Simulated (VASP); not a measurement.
# Si11GeN15 (a cell with a defect) in VASP: notebook, part 2 of 3

VASP 6.6.1. The steps go on from the part before.

## (4) Single point, LDA

Contents of INCAR:

```
SYSTEM = Si11GeN15
PREC     = Accurate       ! precision mode
ENCUT    = 520            ! plane-wave cutoff, eV
EDIFF    = 1E-6           ! SCF threshold, eV
ISMEAR   = -1             ! smearing method
SIGMA    = 0.01           ! smearing width, eV
LREAL    = .FALSE.        ! projectors in reciprocal space
LASPH    = .TRUE.         ! aspherical terms in the spheres
NELM     = 120            ! most SCF steps
ALGO     = Normal         ! electronic algorithm
ISIF     = 2              ! what is computed and relaxed
LWAVE    = .FALSE.        ! write WAVECAR
LCHARG   = .FALSE.        ! write CHGCAR
GGA      = CA             ! functional
NELECT   = 130.0        
NBANDS   = 86             ! bands
GGA_COMPAT= .FALSE.
```

Contents of KPOINTS:

```
Automatic mesh
0
Gamma
  1 1 1
  0.25 0.25 0.25
```

Contents of POSCAR:

```
Si11GeN15
1.0
    7.6633883300      0.0000000000      0.0000000000
   -3.8316941700      6.6366889800      0.0000000000
    0.0000000000      0.0000000000      5.8522780000
Si N Ge
11 15 1
Direct
    0.2401227300      0.8260001900      0.3668599100
    0.4073055900      0.2308905700      0.1276381400
    0.8220171000      0.5896393600      0.1275647000
    0.1690188200      0.4143213100      0.3664433600
    0.5874781000      0.7578285400      0.3673263200
    0.7661238400      0.1745331300      0.1267909800
    0.2393075900      0.8253474900      0.8839188200
    0.8782299800      0.6807084100      0.6263362900
    0.1698478000      0.4146557400      0.8833281800
    0.5873084900      0.7587510100      0.8816445600
    0.8040639600      0.1216523300      0.6251703200
    0.3338784000      0.6666781600      0.3720732600
    0.6642277700      0.3307509400      0.1344959500
    0.9754372100      0.6753013900      0.3715700600
    0.3088900200      0.9733216100      0.1253785100
    0.6651054200      0.6906352800      0.1242973100
    0.3205252600      0.3041690000      0.3609459800
    0.0230839400      0.3399573700      0.1243501500
    0.7026337700      0.0219236700      0.3712549800
    0.3338055000      0.6669241200      0.8712403800
    0.9735958900      0.6733626900      0.8818099300
    0.2965181100      0.9578699100      0.6259552400
    0.6719426300      0.7029240900      0.6251008800
    0.3247876300      0.3070574100      0.8923275500
    0.0325239700      0.3295536000      0.6252130000
    0.7010760500      0.0241844700      0.8792092700
    0.3256949000      0.2007008900      0.6267437800
```

Potentials or basis: VASP PAW LDA potentials, release 64 (Si, N, Ge_d).

On the command line:

```bash
cat potpaw_LDA.64/Si/POTCAR potpaw_LDA.64/N/POTCAR potpaw_LDA.64/Ge_d/POTCAR > POTCAR
mpirun -np 1 vasp_std > vasp.out
```

OUTCAR:

```text
SYSTEM = Si11GeN15
   PREC = Accurate
   ENCUT = 520
   EDIFF = 1E-6
   ISMEAR = -1
   LREAL = .FALSE.
   LASPH = .TRUE.
   NELM = 120
   ISIF = 2
   GGA = CA
   NELECT = 130.0

 ion  position               nearest neighbor table
   1  0.240  0.826  0.367-  12 1.70  15 1.72  22 1.75  14 1.76   7 2.83   8 2.85   4 2.92   5 2.96
                            27 3.02   7 3.03   2 3.04   3 3.12
   2  0.407  0.231  0.128-  13 1.72  15 1.73  17 1.73  24 1.73  27 2.97  27 2.98   3 2.99   6 2.99
                             1 3.04   7 3.06   4 3.14   9 3.15
   3  0.822  0.590  0.128-  16 1.73  13 1.73  14 1.76  21 1.76   8 2.98   2 2.99   6 2.99   8 3.00
                             5 3.03  10 3.05   1 3.12   7 3.12
   4  0.169  0.414  0.366-  12 1.70  18 1.72  17 1.74  25 1.77   9 2.83  27 2.90   1 2.92   5 2.96
                            11 2.98   9 3.02   6 3.03   2 3.14
   5  0.587  0.758  0.367-  12 1.71  16 1.72  19 1.76  23 1.77  10 2.84  11 2.86   1 2.96   4 2.96
                             8 2.99  10 3.01   3 3.03   6 3.11
   6  0.766  0.175  0.127-  13 1.73  18 1.73  19 1.76  26 1.76  11 2.98   2 2.99   3 2.99  11 3.00
                             4 3.03   9 3.05   5 3.11  10 3.12
   7  0.239  0.825  0.884-  20 1.70  15 1.72  22 1.75  21 1.77   1 2.83   8 2.84   9 2.92  10 2.96
                            27 3.01   1 3.03   2 3.06   3 3.12
   8  0.878  0.681  0.626-  23 1.67  14 1.68  21 1.68   7 2.84   1 2.85   3 2.98  10 2.98   5 2.99
                             3 3.00
   9  0.170  0.415  0.883-  20 1.70  18 1.71  24 1.75  25 1.77   4 2.83  27 2.89   7 2.92  10 2.96
[... 8 lines left out ...]
  15  0.309  0.973  0.125-   1 1.72   7 1.72   2 1.73
  16  0.665  0.691  0.124-   5 1.72  10 1.72   3 1.73
  17  0.321  0.304  0.361-   2 1.73   4 1.74  27 1.76
  18  0.023  0.340  0.124-   9 1.71   4 1.72   6 1.73
  19  0.703  0.022  0.371-  11 1.67   6 1.76   5 1.76
  20  0.334  0.667  0.871-   7 1.70   9 1.70  10 1.70
  21  0.974  0.673  0.882-   8 1.68   3 1.76   7 1.77
  22  0.297  0.958  0.626-   7 1.75   1 1.75  27 1.76
  23  0.672  0.703  0.625-   8 1.67  10 1.77   5 1.77
  24  0.325  0.307  0.892-   2 1.73   9 1.75  27 1.76
  25  0.033  0.330  0.625-  11 1.68   9 1.77   4 1.77
  26  0.701  0.024  0.879-  11 1.67   6 1.76  10 1.77
  27  0.326  0.201  0.627-  17 1.76  24 1.76  22 1.76   9 2.89   4 2.90   2 2.97   2 2.98   7 3.01
                             1 3.02

  LATTYP: Found a hexagonal cell.
 ALAT       =     7.6633883300
[... 195 lines left out ...]
   LRPA    =     F    only Hartree local field effects (RPA)
 non-spin polarized calculation
  energy-cutoff  :      520.00
  volume of cell :      297.64
 maximum number of plane-waves:      8005
 NGX is ok and might be reduce to    60
   NGX = 29   NGY = 29   NGZ = 21

 number of electron     129.9999997 magnetization

 Free energy of the ion-electron system (eV)
  ---------------------------------------------------
  ext. energy  EPLUGINS =         0.00000000
  ---------------------------------------------------
  free energy    TOTEN  =      -257.55378400 eV

  energy without entropy =     -257.55378400  energy(sigma->0) =     -257.55378400

 E-fermi :   5.7608     XC(G=0): -10.8448

 val. band max:        5.5175101167   @ k =   0.2500   0.2500   0.2500
 cond. band min:       8.3153987196   @ k =   0.5000  -0.2500   0.2500
 fundamental gap:      2.7978886029
 Fermi energy:         5.7608194193

 k-point     1 :       0.2500    0.2500    0.2500
  band No.  band energies     occupation
      1     -18.9594      2.00000
      2     -18.8033      2.00000
      3     -18.7944      2.00000
      4     -18.7757      2.00000
      5     -18.7185      2.00000
      6     -11.3348      2.00000
[... 469 lines left out ...]
     76      11.9917      0.00000
     77      12.1100      0.00000
 [bands above 77 left out]

------------------------ aborting loop because EDIFF is reached ----------------------------------------

  FORCE on cell =-STRESS in cart. coord.  units (eV):
  Direction    XX          YY          ZZ          XY          YZ          ZX
  --------------------------------------------------------------------------------------
  -------------------------------------------------------------------------------------
  Total      -30.4132879    -28.9279965    -37.7433836     -2.2623868     -0.0897280     -0.1874429
  in kB     -163.7105656   -155.7154452   -203.1674674    -12.1781187     -0.4829933     -1.0089796
  external PRESSURE =    -174.1978261 kB  Pullay stress =       0.0000000 kB

 VOLUME and BASIS-vectors are now :
 -----------------------------------------------------------------------------
  energy-cutoff  :      520.00
  volume of cell :      297.64
      direct lattice vectors                 reciprocal lattice vectors
     7.663388330  0.000000000  0.000000000     0.130490582  0.075338772  0.000000000
    -3.831694170  6.636688980  0.000000000     0.000000000  0.150677545  0.000000000
     0.000000000  0.000000000  5.852278000     0.000000000  0.000000000  0.170873632

 POSITION                                       TOTAL-FORCE (eV/Angst)
 -----------------------------------------------------------------------------------
     -1.32483      5.48191      2.14697        -0.002728     -0.097997      0.037209
      2.23664      1.53235      0.74697        -0.066246      0.105892     -0.028704
      4.04012      3.91325      0.74654        -0.012294     -0.081179     -0.037515
     -0.29230      2.74972      2.14453         0.008895      0.064832      0.005255
      1.59831      5.02947      2.14970        -0.029063     -0.100312      0.045145
      5.20235      1.15832      0.74202         0.065309      0.097551     -0.077560
[... 19 lines left out ...]
      5.27995      0.16050      5.14538         0.079257     -0.064077      0.047305
      1.72690      1.33199      3.66788        -0.070278      0.009566      0.010853
 -----------------------------------------------------------------------------------
    total drift:                                0.000402     -0.000407     -0.001032

  FREE ENERGIE OF THE ION-ELECTRON SYSTEM (eV)
  ---------------------------------------------------
  free  energy   TOTEN  =      -257.5537839965 eV

  energy  without entropy=     -257.5537839965  energy(sigma->0) =     -257.55378400
```

stdout:

```text
POSCAR found type information on POSCAR SiN Ge
 POSCAR found :  3 types and      27 ions
 scaLAPACK will be used
 -----------------------------------------------------------------------------
|                                                                             |
|                                                                             |
|     You have a (more or less) 'large supercell' and for larger cells it     |
|     might be more efficient to use real-space projection operators.         |
|     Therefore, try LREAL= Auto in the INCAR file.                           |
|     Mind: For very accurate calculation, you might also keep the            |
|     reciprocal projection scheme (i.e. LREAL=.FALSE.).                      |
|                                                                             |
 -----------------------------------------------------------------------------

 LDA part: xc-table for (Slater(with rela. corr.)+CA(PZ))
 , standard interpolation
 POSCAR, INCAR and KPOINTS ok, starting setup
 FFT: planning ... GRIDC
 FFT: planning ... GRID_SOFT
 FFT: planning ... GRID
 WAVECAR not read
 entering main loop
 the old and the new charge density differ
 old charge density:   133.00000 new  130.00000
    0.408E+01
```

Wall time 5.6 min (1 thread of Intel Xeon 8259CL, shared host); peak memory 0.38 GiB.

Results:

- Free energy: -257.5538 eV
- Largest force: 0.254 eV/Å

Forces on the atoms (eV/Å):
```
Si  -0.003 -0.098  0.037
Si  -0.066  0.106 -0.029
Si  -0.012 -0.081 -0.038
Si   0.009  0.065  0.005
Si  -0.029 -0.100  0.045
Si   0.065  0.098 -0.078
Si  -0.027 -0.101  0.033
Si   0.060 -0.018  0.023
Si   0.051  0.043 -0.008
Si  -0.007 -0.051  0.005
Si   0.073  0.113  0.029
N   -0.022 -0.003  0.067
N    0.077  0.083 -0.159
N   -0.011  0.107  0.082
N    0.032 -0.122 -0.023
N   -0.046  0.009  0.034
N    0.052 -0.094  0.084
N   -0.083 -0.072  0.068
N    0.033  0.098  0.009
N   -0.028 -0.022  0.122
N    0.107  0.170 -0.155
N   -0.132  0.092 -0.038
N   -0.080  0.149 -0.016
N   -0.063 -0.129 -0.158
N    0.041 -0.187 -0.002
N    0.079 -0.064  0.047
Ge  -0.070  0.010  0.011
```

Levels at points of the mesh, in eV from the Fermi level:
```tsv
k point	band 63	band 64	band 65	band 66	band 67	band 68
(0.25, 0.25, 0.25)	-0.74	-0.52	-0.24	2.58	3.48	4.18
```

Caveat: the k points lie up to 1.07 Å⁻¹ apart; the cell carries a net charge on a neutralising background, which shifts energy and pressure; the cell is charged against a uniform background, so pressure and absolute levels hang on convention.

(Continued in part 3 of 3.)
